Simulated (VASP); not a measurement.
# What goes wrong when the modes of ZrSe2 are computed with a bad input, part 3 of 3

Aim: see how common mistakes in a phonon run show up, on ZrSe2. The starting structure is a computed structure from the Materials Project.

VASP 6.6.1.

Results so far: reference A2u 252.5 cm⁻¹; finite displacements, else as the reference A2u 252.3 cm⁻¹; a loose electronic threshold A2u 251.6 cm⁻¹.

## 5. Modes with low precision and real-space projectors (continued)

Level of this step: LDA; plane waves and PAW (Zr_sv, Se) (VASP).

From OUTCAR (step 5):

```text
  Total       -0.0507176     -0.0507176     -0.1532013     -0.0000000     -0.0000000      0.0000000
  in kB       -1.1536263     -1.1536263     -3.4847305     -0.0000000     -0.0000000      0.0000000
  external PRESSURE =      -1.9306610 kB  Pullay stress =       0.0000000 kB

 POSITION                                       TOTAL-FORCE (eV/Angst)
 -----------------------------------------------------------------------------------
      0.00000      0.00000      0.00000        -0.000000     -0.000000      0.213437
     -0.00000      2.13477      1.57014        -0.000000      0.000000     -0.164238
      1.84876      1.06738      4.36397         0.000000     -0.000000     -0.049198
 -----------------------------------------------------------------------------------
    total drift:                               -0.000004     -0.000007     -0.941752

  FREE ENERGIE OF THE ION-ELECTRON SYSTEM (eV)
  ---------------------------------------------------
  free  energy   TOTEN  =       -21.6553465765 eV

  energy  without entropy=      -21.6551765071  energy(sigma->0) =      -21.65526154

[... 2 parts as in an earlier step ...]

[... 1 further part left out ...]
[key lines of the parts left out:]
E-fermi :   5.2951
```

Three frequencies should lie near zero, those of the translations, and here fewer than three do (the smallest in size are -30.2, -82.1 and -82.1 cm⁻¹), so no mode of this run is used. As printed, the frequencies run from -113.7 to 184.5 cm⁻¹, imaginary ones as negative numbers.

## 6. Modes with one-sided displacements

A slip made on purpose: one-sided displacements. Against step 2 the input has IBRION = 6, NFREE = 1, POTIM = 0.015, no LEPSILON and no LPEAD (also changed: NELM and NSW).

INCAR

```
SYSTEM = ZrSe2
PREC = Accurate
ENCUT = 450
EDIFF = 1E-08
NELM = 60
ISMEAR = 0
SIGMA = 0.03
LREAL = .FALSE.
ALGO = Normal
GGA = CA
NBANDS = 18
LASPH = .TRUE.
LORBIT = 11
LWAVE = .FALSE.
LCHARG = .FALSE.
KPAR = 4
IBRION = 6
NFREE = 1
POTIM = 0.015
NSW = 1
ISIF = 2
```

POSCAR

```
ZrSe2
1.0
    3.6975232971      0.0000000000      0.0000000000
   -1.8487616485      3.2021491063      0.0000000000
    0.0000000000      0.0000000000      5.9491013554
Zr Se
1 2
Direct
    0.0000000000      0.0000000000      0.0000000000
    0.3333333333      0.6666666667      0.2664496670
    0.6666666667      0.3333333333      0.7335503330
```

KPOINTS

```
Automatic mesh
0
Gamma
10 10 6
0 0 0
```

Potentials, in the order of the species: Zr_sv and Se (LDA family, release 64).

Started as:

```bash
$ mpirun -np 4 vasp_std
```

The log of the run:

```text
[... set-up lines as in an earlier step ...]
 entering main loop
       N       E                     dE             d eps       ncg     rms          rms(c)
[... 15 cycles as in an earlier step ...]
   1 F= -.21656584E+02 E0= -.21656484E+02  d E =-.199015E-03
[...]
2 F= -.21656269E+02 E0= -.21656174E+02  d E =-.190502E-03
[...]
3 F= -.21655061E+02 E0= -.21654963E+02  d E =-.195264E-03
[...]
4 F= -.21656154E+02 E0= -.21656054E+02  d E =-.201181E-03
[...]
5 F= -.21655593E+02 E0= -.21655467E+02  d E =-.252278E-03
 Finite differences progress:
  Degree of freedom:   4/  4
  Displacement:        1/  1
  Total:               4/  4
```

Elapsed: 2 min, on 4 MPI ranks of AMD EPYC 7R43, shared host; peak memory 1.8 GiB; 7.8 min of CPU time.

OUTCAR, selected parts (step 6):

```text
  Total       -0.1398355     -0.1398355     -0.2242037     -0.0000000      0.0000000      0.0000000
  in kB       -3.1807115     -3.1807115     -5.0997572     -0.0000000      0.0000000      0.0000000
  external PRESSURE =      -3.8203934 kB  Pullay stress =       0.0000000 kB

 POSITION                                       TOTAL-FORCE (eV/Angst)
 -----------------------------------------------------------------------------------
      0.00000      0.00000      0.00000        -0.000000      0.000000      0.101209
     -0.00000      2.13477      1.60014        -0.000000      0.000000     -0.132465
      1.84876      1.06738      4.36397         0.000000      0.000000      0.031255
 -----------------------------------------------------------------------------------
    total drift:                               -0.000000      0.000000     -0.000201

  FREE ENERGIE OF THE ION-ELECTRON SYSTEM (eV)
  ---------------------------------------------------
  free  energy   TOTEN  =       -21.6555927662 eV

  energy  without entropy=      -21.6553404886  energy(sigma->0) =      -21.65546663

[... 2 parts as in an earlier step ...]

[... 1 further part left out ...]
[key lines of the parts left out:]
E-fermi :   5.3055
```

With one-sided displacements the modes are A2u 252.2, A1g 194.4, Eg 146.6, Eu 114.7 cm⁻¹; the largest shift is -0.8 cm⁻¹, in A1g, from finite displacements, else as the reference.

## 7. Comparison

| run | ended | A2u | A1g | Eg | Eu | imaginary modes, each partner counted | method | core minutes |
| --- | --- | --- | --- | --- | --- | --- | --- | --- |
| reference | converged | 252.5 | 195.2 | 146.6 | 115.7 | 0 | perturbation theory | 30.2 |
| finite displacements, else as the reference | converged | 252.3 | 195.2 | 146.6 | 114.7 | 0 | finite displacements | 13.1 |
| a loose electronic threshold | converged | 251.6 | 195.2 | 145.2 | 114.1 | 0 | finite displacements | 6.8 |
| low precision and real-space projectors | finished, not usable | - | - | - | - | - | finite displacements | 7.47 |
| one-sided displacements | converged | 252.2 | 194.4 | 146.6 | 114.7 | 0 | finite displacements | 7.87 |

Modes are in cm⁻¹, degenerate ones as one, matched between runs by symmetry and order. A number in brackets counts the listed modes of one symmetry from the lowest. The symmetry labels come from an automatic analysis and can be wrong where levels nearly coincide. Core minutes are wall time times ranks of the run shown, on a shared host.

## 8. Results

| Quantity | Value |
| --- | --- |
| A2u, reference | 252.5 cm⁻¹ |
| Eu, reference | 115.7 cm⁻¹ |
| A2u, finite displacements, else as the reference | 252.3 cm⁻¹ |
| Eu, finite displacements, else as the reference | 114.7 cm⁻¹ |
| A2u, a loose electronic threshold | 251.6 cm⁻¹ |
| Eu, a loose electronic threshold | 114.1 cm⁻¹ |
| A2u, one-sided displacements | 252.2 cm⁻¹ |
| Eu, one-sided displacements | 114.7 cm⁻¹ |
| run with low precision and real-space projectors | finished, not usable |

**Reading.** Finished, but so rough that the translations don't all come out near zero: low precision and real-space projectors. Little came of a loose electronic threshold and one-sided displacements in this material. Runs with finite displacements are held against the sound run of that kind. The reference (perturbation theory) and the sound run with finite displacements differ by -1.0 cm⁻¹ in Eu themselves, and which lies nearer isn't tested. The dielectric constants and Born charges in the logs aren't compared here; at a small gap they can be far off, and in a run without a gap they mean nothing. Further runs on this material are not shown.

[Lines on the potential files, build, host, timing and source positions are cut from VASP's logs without a mark.]

[Logs are printed without paths, hosts, clocks, repeated set-up lines and the standing remarks that a program may print on its own settings, such as how far it seeks lower states.]

[Hosts, paths, dates, database ids (printed as entryN), source tags and the programs' standing remarks are cut or masked in the printed files.]
